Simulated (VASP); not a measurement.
# Y3Mg (P-6m2) in VASP: notebook

Y3Mg is run at these levels: PBEsol; tasks: single point.

Everything below comes from runs of VASP 6.6.1. Logs are shortened: lines on timing, memory, paths and dates and some standing lists are left out, and cuts for length are marked.

### Step 1. The cell of the first run

It takes space group P-6m2 (No. 187, hexagonal). Conventional cell: a = 3.536 Å, b = 3.536 Å, c = 11.471 Å, α = 90.00°, β = 90.00°, γ = 120.00°. Y (site symmetry -6m2) has 12 Y at 3.53 to 3.54 Å within 4.6 Å. Y (site symmetry 3m) has 3 Mg at 3.51 Å and 9 Y at 3.53 to 3.54 Å within 4.6 Å. Within 4.6 Å of Mg (site symmetry -6m2) lie 6 Y at 3.51 Å and 6 Mg at 3.54 Å.

### Step 2. Single point, PBEsol

Contents of INCAR:

```
PREC     = Accurate       # precision mode
ENCUT    = 600            # plane-wave cutoff, eV
EDIFF    = 1E-6           # SCF threshold, eV
ISMEAR   = -1             # smearing method
SIGMA    = 0.05           # smearing width, eV
LREAL    = F              # projectors in reciprocal space
LASPH    = T              # aspherical terms in the spheres
NELM     = 120            # most SCF steps
ALGO     = Normal         # electronic algorithm
ISIF     = 2              # what is computed and relaxed
LWAVE    = F              # write WAVECAR
LCHARG   = F              # write CHGCAR
GGA      = PS             # functional
NBANDS   = 26             # bands
GGA_COMPAT= F
```

Contents of KPOINTS:

```
regular mesh
0
Gamma
  7 7 2
```

Contents of POSCAR:

```
Y3Mg
1.0
    3.5364310000      0.0000000000      0.0000000000
   -1.7682155000      3.0626390847      0.0000000000
    0.0000000000      0.0000000000     11.4712790000
Y Mg
3 1
Direct
    0.0000000000      0.0000000000      0.5000000000
    0.3333330000      0.6666670000      0.2489490000
    0.3333330000      0.6666670000      0.7510510000
    0.0000000000      0.0000000000      0.0000000000
```

Potentials or basis: VASP PAW PBE potentials, release 64 (Y_sv, Mg).

Launch:

```
cat potpaw_PBE.64/Y_sv/POTCAR potpaw_PBE.64/Mg/POTCAR > POTCAR
mpirun -np 1 vasp_std > vasp.out
```

OUTCAR:

```text
PREC = Accurate
   ENCUT = 600
   EDIFF = 1E-6
   ISMEAR = -1
   LREAL = F
   LASPH = T
   NELM = 120
   ISIF = 2
   GGA = PS

 ion  position               nearest neighbor table
   1  0.000  0.000  0.500-   2 3.53   3 3.53   2 3.53   3 3.53   2 3.53   3 3.53
   2  0.333  0.667  0.249-   4 3.51   4 3.51   4 3.51   1 3.53   1 3.53   1 3.53
   3  0.333  0.667  0.751-   4 3.51   4 3.51   4 3.51   1 3.53   1 3.53   1 3.53
   4  0.000  0.000  0.000-   2 3.51   3 3.51   2 3.51   3 3.51   2 3.51   3 3.51

  LATTYP: Found a hexagonal cell.
 ALAT       =     3.5364310000
 C/A-ratio  =     3.2437446114

  Lattice vectors:

 A1 = (   3.5364310000,   0.0000000000,   0.0000000000)
 A2 = (  -1.7682155000,   3.0626390847,   0.0000000000)
 A3 = (   0.0000000000,   0.0000000000,  11.4712790000)

Analysis of symmetry for initial positions (statically):
=====================================================================
 Subroutine PRICEL returns:
 Original cell was already a primitive cell.

 Routine SETGRP: Setting up the symmetry group for a
 hexagonal supercell.

 Subroutine GETGRP returns: Found 12 space group operations
 (whereof 12 operations were pure point group operations)
 out of a pool of 24 trial point group operations.

The static configuration has the point symmetry D_3h.

Analysis of symmetry for dynamics (positions and initial velocities):
=====================================================================
 Subroutine PRICEL returns:
 Original cell was already a primitive cell.

 Routine SETGRP: Setting up the symmetry group for a
 hexagonal supercell.

 Subroutine GETGRP returns: Found 12 space group operations
 (whereof 12 operations were pure point group operations)
 out of a pool of 24 trial point group operations.

The dynamic configuration has the point symmetry D_3h.

 Subroutine INISYM returns: Found 12 space group operations
 (whereof 12 operations are pure point group operations),
 and found     1 'primitive' translations

----------------------------------------------------------------------------------------

                                     Primitive cell

  volume of cell :     124.2433

  direct lattice vectors                    reciprocal lattice vectors
     3.536431000  0.000000000  0.000000000     0.282770963  0.163257892  0.000000000
    -1.768215500  3.062639085  0.000000000     0.000000000  0.326515783  0.000000000
     0.000000000  0.000000000 11.471279000     0.000000000  0.000000000  0.087174238

  length of vectors
     3.536431000  3.536431000 11.471279000     0.326515783  0.326515783  0.087174238

  position of ions in fractional coordinates (direct lattice)
     0.000000000  0.000000000  0.500000000
     0.333333000  0.666667000  0.248949000
     0.333333000  0.666667000  0.751051000
     0.000000000  0.000000000  0.000000000

  ion indices of the primitive-cell ions
   primitive index   ion index
                 1           1
                 2           2
                 3           3
                 4           4

----------------------------------------------------------------------------------------

 KPOINTS: regular mesh

Automatic generation of k-mesh.
 Grid dimensions read from file:
 generate k-points for:    7    7    2

 Generating k-lattice:

  Cartesian coordinates                     Fractional coordinates (reciprocal lattice)
     0.040395852  0.023322556  0.000000000     0.142857143  0.000000000  0.000000000
     0.000000000  0.046645112  0.000000000     0.000000000  0.142857143  0.000000000
     0.000000000  0.000000000  0.043587119     0.000000000  0.000000000  0.500000000

  Length of vectors
     0.046645112  0.046645112  0.043587119

  Shift w.r.t. Gamma in fractional coordinates (k-lattice)
     0.000000000  0.000000000  0.000000000

 Subroutine IBZKPT returns following result:
 ===========================================

 Found     16 irreducible k-points:

 Following reciprocal coordinates:
            Coordinates               Weight
  0.000000  0.000000  0.000000      1.000000
  0.142857  0.000000  0.000000      6.000000
  0.285714 -0.000000  0.000000      6.000000
  0.428571 -0.000000  0.000000      6.000000
  0.142857  0.142857  0.000000      6.000000
  0.285714  0.142857  0.000000     12.000000
[... 8 lines left out ...]
  0.428571  0.142857  0.500000      6.000000
  0.285714  0.285714  0.500000      6.000000
   k-points           NKPTS =     16   k-points in BZ     NKDIM =     16   number of bands    NBANDS=     26
   number of dos      NEDOS =    301   number of ions     NIONS =      4
   total plane-waves  NPLWV =  75264
   dimension x,y,z NGX =    28 NGY =   28 NGZ =   96
   dimension x,y,z NGXF=    56 NGYF=   56 NGZF=  192
   ions per type =               3   1
   NGX,Y,Z   is equivalent  to a cutoff of  13.16, 13.16, 13.91 a.u.
   NGXF,Y,Z  is equivalent  to a cutoff of  26.33, 26.33, 27.83 a.u.
 SYSTEM =  unknown system
   PREC   = accura    normal or accurate (medium, high low for compatibility)
   ISTART =      0    job   : 0-new  1-cont  2-samecut
   ICHARG =      2    charge: 1-file 2-atom 10-const
   ISPIN  =      1    spin polarized calculation?
   LNONCOLLINEAR =      F non collinear calculations
   LSORBIT =      F    spin-orbit coupling
   LASPH  =      T    aspherical Exc in radial PAW
   ENCUT  =  600.0 eV  44.10 Ry    6.64 a.u.   7.06  7.06 22.91*2*pi/ulx,y,z
   NELM   =    120;   NELMIN=  2; NELMDL= -5     # of ELM steps
   EDIFF  = 0.1E-05   stopping-criterion for ELM
   LREAL  =      F    real-space projection
   EDIFFG = 0.1E-04   stopping-criterion for IOM
   NSW    =      0    number of steps for IOM
   IBRION =     -1    ionic relax: 0-MD 1-quasi-New 2-CG
   NFREE  =      0    steps in history (QN), initial steepest desc. (CG)
   ISIF   =      2    stress and relaxation
   ISYM   =      2    0-nonsym 1-usesym 2-fastsym
   POTIM  = 0.5000    time-step for ionic-motion
   TEBEG  =    0.0;   TEEND  =   0.0 temperature during run
   PSTRESS=    0.0 pullay stress
   NELECT =      35.0000    total number of electrons
   NUPDOWN=      -1.0000    fix difference up-down
   EMIN   =  10.00;   EMAX   =-10.00  energy-range for DOS
   EFERMI =   0.00;   METHOD = LEGACY
   ISMEAR =    -1;   SIGMA  =   0.05  broadening in eV -4-tet -1-fermi 0-gaus
   EFERMI_NEDOS =   21; number of points for ismear=-14 and -15
   IALGO  =     38    algorithm
   IMIX   =      4    mixing-type and parameters
     AMIX     =   0.40;   BMIX     =  1.00
     AMIX_MAG =   1.60;   BMIX_MAG =  1.00
  volume/ion in A,a.u.               =      31.06       209.61
  Fermi-wavevector in a.u.,A,eV,Ry     =   1.073182  2.028019 15.670086  1.151719
  Thomas-Fermi vector in A             =   2.208974
   LORBIT       =      0    0 simple, 1 ext, 2 COOP (PROOUT), +10 PAW based schemes
   GGA     = PS    functional components
   LHFCALC =     F    Hartree Fock is set to
   AEXX    =    0.0000 exact exchange contribution
   IVDW    =     0    specifies the selected vdW correction
   LEPSILON=     F    determine dielectric tensor
   LRPA    =     F    only Hartree local field effects (RPA)
 non-spin polarized calculation
  energy-cutoff  :      600.00
  volume of cell :      124.24
 maximum number of plane-waves:      4173
   NGX = 15   NGY = 15   NGZ = 45

 number of electron      35.0000000 magnetization

 Free energy of the ion-electron system (eV)
  ---------------------------------------------------
  ext. energy  EPLUGINS =         0.00000000
  ---------------------------------------------------
  free energy    TOTEN  =       -22.00106341 eV

  energy without entropy =      -21.95107519  energy(sigma->0) =      -21.97606930

 E-fermi :   2.6921     XC(G=0):  -9.2375

 val. band max:        2.6764888033   @ k =   0.2857   0.1429   0.5000
 cond. band min:       2.7172605143   @ k =   0.4286   0.1429   0.5000
 fundamental gap:      0.0407717110
 Fermi energy:         2.6920967231

 k-point     1 :       0.0000    0.0000    0.0000
  band No.  band energies     occupation
      1     -39.9559      2.00000
      2     -39.9532      2.00000
      3     -39.6625      2.00000
      4     -20.1211      2.00000
      5     -19.9949      2.00000
      6     -19.7094      2.00000
[... 18 lines left out ...]
     25       4.8610      0.00000
     26       6.1460      0.00000

 k-point     2 :       0.1429    0.0000    0.0000
  band No.  band energies     occupation
      1     -39.9458      2.00000
      2     -39.9436      2.00000
      3     -39.6532      2.00000
      4     -20.0927      2.00000
      5     -19.9877      2.00000
      6     -19.8111      2.00000
[... 18 lines left out ...]
     25       5.2338      0.00000
     26       5.7538      0.00000

 k-point     3 :       0.2857   -0.0000    0.0000
  band No.  band energies     occupation
      1     -39.9231      2.00000
      2     -39.9218      2.00000
      3     -39.6322      2.00000
      4     -20.0645      2.00000
      5     -20.0194      2.00000
      6     -19.9849      2.00000
[... 18 lines left out ...]
     25       5.5847      0.00000
     26       6.2587      0.00000

 k-point     4 :       0.4286   -0.0000    0.0000
  band No.  band energies     occupation
      1     -39.9047      2.00000
      2     -39.9043      2.00000
      3     -39.6153      2.00000
      4     -20.2017      2.00000
      5     -20.1804      2.00000
      6     -20.0343      2.00000
[... 18 lines left out ...]
     25       5.5458      0.00000
     26       6.4751      0.00000
[... 264 lines left out ...]
      1     -39.9088      2.00000
      2     -39.9082      2.00000
      3     -39.6190      2.00000
      4     -20.1286      2.00000
      5     -20.1036      2.00000
      6     -20.0030      2.00000
[... 18 lines left out ...]
     25       5.5379      0.00000
     26       5.8920      0.00000

 k-point    15 :       0.4286    0.1429    0.5000
  band No.  band energies     occupation
      1     -39.8996      2.00000
      2     -39.8994      2.00000
      3     -39.6106      2.00000
      4     -20.1929      2.00000
      5     -20.1736      2.00000
      6     -20.0269      2.00000
[... 18 lines left out ...]
     25       6.0042      0.00000
     26       6.0233      0.00000

 k-point    16 :       0.2857    0.2857    0.5000
  band No.  band energies     occupation
      1     -39.8974      2.00000
      2     -39.8973      2.00000
      3     -39.6085      2.00000
      4     -20.1266      2.00000
      5     -20.1077      2.00000
      6     -20.0064      2.00000
[... 18 lines left out ...]
     25       5.3311      0.00000
     26       5.7376      0.00000

------------------------ aborting loop because EDIFF is reached ----------------------------------------

  FORCE on cell =-STRESS in cart. coord.  units (eV):
  Direction    XX          YY          ZZ          XY          YZ          ZX
  --------------------------------------------------------------------------------------
  -------------------------------------------------------------------------------------
  Total       -1.3717263     -1.3717263     -1.6911496      0.0000000      0.0000000     -0.0000000
  in kB      -17.6890779    -17.6890779    -21.8081966      0.0000000      0.0000000     -0.0000000
  external PRESSURE =     -19.0621174 kB  Pullay stress =       0.0000000 kB

 VOLUME and BASIS-vectors are now :
 -----------------------------------------------------------------------------
  energy-cutoff  :      600.00
  volume of cell :      124.24
      direct lattice vectors                 reciprocal lattice vectors
     3.536431000  0.000000000  0.000000000     0.282770963  0.163257892  0.000000000
    -1.768215500  3.062639085  0.000000000     0.000000000  0.326515783  0.000000000
     0.000000000  0.000000000 11.471279000     0.000000000  0.000000000  0.087174238

 POSITION                                       TOTAL-FORCE (eV/Angst)
 -----------------------------------------------------------------------------------
      0.00000      0.00000      5.73564        -0.000000     -0.000000     -0.000000
     -0.00000      2.04176      2.85576        -0.000000     -0.000000      0.019679
     -0.00000      2.04176      8.61552         0.000000     -0.000000     -0.019679
      0.00000      0.00000      0.00000        -0.000000      0.000000     -0.000000
 -----------------------------------------------------------------------------------
    total drift:                                0.002556     -0.001476      0.000000

  FREE ENERGIE OF THE ION-ELECTRON SYSTEM (eV)
  ---------------------------------------------------
  free  energy   TOTEN  =       -22.0010634134 eV

  energy  without entropy=      -21.9510751870  energy(sigma->0) =      -21.97606930
```

It took 1.8 min on 1 thread of Intel Xeon 8481C, shared host; peak memory 0.29 GiB.

What came out:

- Free energy: -22.0011 eV
- Pressure: -1.9 GPa
- Largest force: 0.020 eV/Å
- Band gap on the k mesh: zero (an odd number of electrons rules out a gap without spin polarisation)

Forces on the atoms (eV/Å):
```
Y    0.000  0.000  0.000
Y    0.000  0.000  0.020
Y    0.000  0.000 -0.020
Mg   0.000  0.000  0.000
```

Caveat: the PAW data sets were made with another functional, which shifts forces and pressure a little.

### Step 3. Single point, PBEsol

Contents of INCAR:

```
SYSTEM = Y3Mg
PREC = Accurate
ENCUT = 600
EDIFF = 1E-6
ISMEAR = -1
SIGMA = 0.05
LREAL = .FALSE.
LASPH = .TRUE.
NELM = 120
ALGO = Normal
ISIF = 2
LWAVE = .FALSE.
LCHARG = .FALSE.
GGA = PS
NBANDS = 26
GGA_COMPAT = .FALSE.
```

Contents of KPOINTS:

```
Automatic mesh
0
G
  7 7 2
  0 0 0
```

POSCAR is that of step 2.

Potentials or basis: VASP PAW PBE potentials, release 64 (Y_sv, Mg).

Launch:

```
cat potpaw_PBE.64/Y_sv/POTCAR potpaw_PBE.64/Mg/POTCAR > POTCAR
mpirun -np 1 vasp_std > vasp.out
```

OUTCAR:

```text
SYSTEM = Y3Mg
   PREC = Accurate
   ENCUT = 600
   EDIFF = 1E-6
   ISMEAR = -1
   LREAL = .FALSE.
   LASPH = .TRUE.
   NELM = 120
   ISIF = 2
   GGA = PS

 ion  position               nearest neighbor table
   1  0.000  0.000  0.500-   2 3.53   3 3.53   2 3.53   3 3.53   2 3.53   3 3.53
   2  0.333  0.667  0.249-   4 3.51   4 3.51   4 3.51   1 3.53   1 3.53   1 3.53
   3  0.333  0.667  0.751-   4 3.51   4 3.51   4 3.51   1 3.53   1 3.53   1 3.53
   4  0.000  0.000  0.000-   2 3.51   3 3.51   2 3.51   3 3.51   2 3.51   3 3.51

  LATTYP: Found a hexagonal cell.
 ALAT       =     3.5364310000
 C/A-ratio  =     3.2437446114

  Lattice vectors:

 A1 = (   3.5364310000,   0.0000000000,   0.0000000000)
 A2 = (  -1.7682155000,   3.0626390847,   0.0000000000)
 A3 = (   0.0000000000,   0.0000000000,  11.4712790000)

Analysis of symmetry for initial positions (statically):
=====================================================================
 Subroutine PRICEL returns:
 Original cell was already a primitive cell.

 Routine SETGRP: Setting up the symmetry group for a
 hexagonal supercell.

 Subroutine GETGRP returns: Found 12 space group operations
[... 159 lines left out ...]
 E-fermi :   2.6921     XC(G=0):  -9.2375

 val. band max:        2.6764888033   @ k =   0.2857   0.1429   0.5000
 cond. band min:       2.7172605143   @ k =   0.4286   0.1429   0.5000
 fundamental gap:      0.0407717110
 Fermi energy:         2.6920967231

 k-point     1 :       0.0000    0.0000    0.0000
  band No.  band energies     occupation
      1     -39.9559      2.00000
      2     -39.9532      2.00000
      3     -39.6625      2.00000
      4     -20.1211      2.00000
      5     -19.9949      2.00000
      6     -19.7094      2.00000
[... 453 lines left out ...]
     25       5.3311      0.00000
     26       5.7376      0.00000

------------------------ aborting loop because EDIFF is reached ----------------------------------------

  FORCE on cell =-STRESS in cart. coord.  units (eV):
  Direction    XX          YY          ZZ          XY          YZ          ZX
  --------------------------------------------------------------------------------------
  -------------------------------------------------------------------------------------
  Total       -1.3717263     -1.3717263     -1.6911496      0.0000000      0.0000000     -0.0000000
  in kB      -17.6890779    -17.6890779    -21.8081966      0.0000000      0.0000000     -0.0000000
  external PRESSURE =     -19.0621174 kB  Pullay stress =       0.0000000 kB

 VOLUME and BASIS-vectors are now :
 -----------------------------------------------------------------------------
  energy-cutoff  :      600.00
  volume of cell :      124.24
      direct lattice vectors                 reciprocal lattice vectors
     3.536431000  0.000000000  0.000000000     0.282770963  0.163257892  0.000000000
    -1.768215500  3.062639085  0.000000000     0.000000000  0.326515783  0.000000000
     0.000000000  0.000000000 11.471279000     0.000000000  0.000000000  0.087174238

 POSITION                                       TOTAL-FORCE (eV/Angst)
 -----------------------------------------------------------------------------------
      0.00000      0.00000      5.73564        -0.000000     -0.000000     -0.000000
     -0.00000      2.04176      2.85576        -0.000000     -0.000000      0.019679
     -0.00000      2.04176      8.61552         0.000000     -0.000000     -0.019679
      0.00000      0.00000      0.00000        -0.000000      0.000000     -0.000000
 -----------------------------------------------------------------------------------
    total drift:                                0.002556     -0.001476      0.000000

  FREE ENERGIE OF THE ION-ELECTRON SYSTEM (eV)
  ---------------------------------------------------
  free  energy   TOTEN  =       -22.0010634134 eV

  energy  without entropy=      -21.9510751870  energy(sigma->0) =      -21.97606930
```

stdout:

```text
POSCAR found type information on POSCAR Y Mg
 POSCAR found :  2 types and       4 ions
 scaLAPACK will be used
 -----------------------------------------------------------------------------
|                                                                             |
|                                                                             |
|     You enforced a specific xc type in the INCAR file but a different       |
|     I HOPE YOU KNOW WHAT YOU ARE DOING!                                     |
|                                                                             |
 -----------------------------------------------------------------------------

 LDA part: xc-table for (Slater+PW92), standard interpolation
 POSCAR, INCAR and KPOINTS ok, starting setup
 FFT: planning ... GRIDC
 FFT: planning ... GRID_SOFT
 FFT: planning ... GRID
 WAVECAR not read
 entering main loop
```

It took 94 s on 1 thread of Intel Xeon 8481C, shared host; peak memory 0.29 GiB.

Results:

```
Free energy            : -22.0011 eV
Pressure               : -1.9 GPa
Largest force          : 0.020 eV/Å
Band gap on the k mesh : zero (an odd number of electrons rules out a gap without spin polarisation)
```

Forces on the atoms (eV/Å):
```
Y    0.000  0.000  0.000
Y    0.000  0.000  0.020
Y    0.000  0.000 -0.020
Mg   0.000  0.000  0.000
```

Stress tensor (GPa, compression positive):
```
-1.77  0.00  0.00
 0.00 -1.77  0.00
 0.00  0.00 -2.18
```

Caveat: the PAW data sets were made with another functional, which shifts forces and pressure a little.

The gap in the log of VASP goes by the Fermi energy; the results here count the filled bands.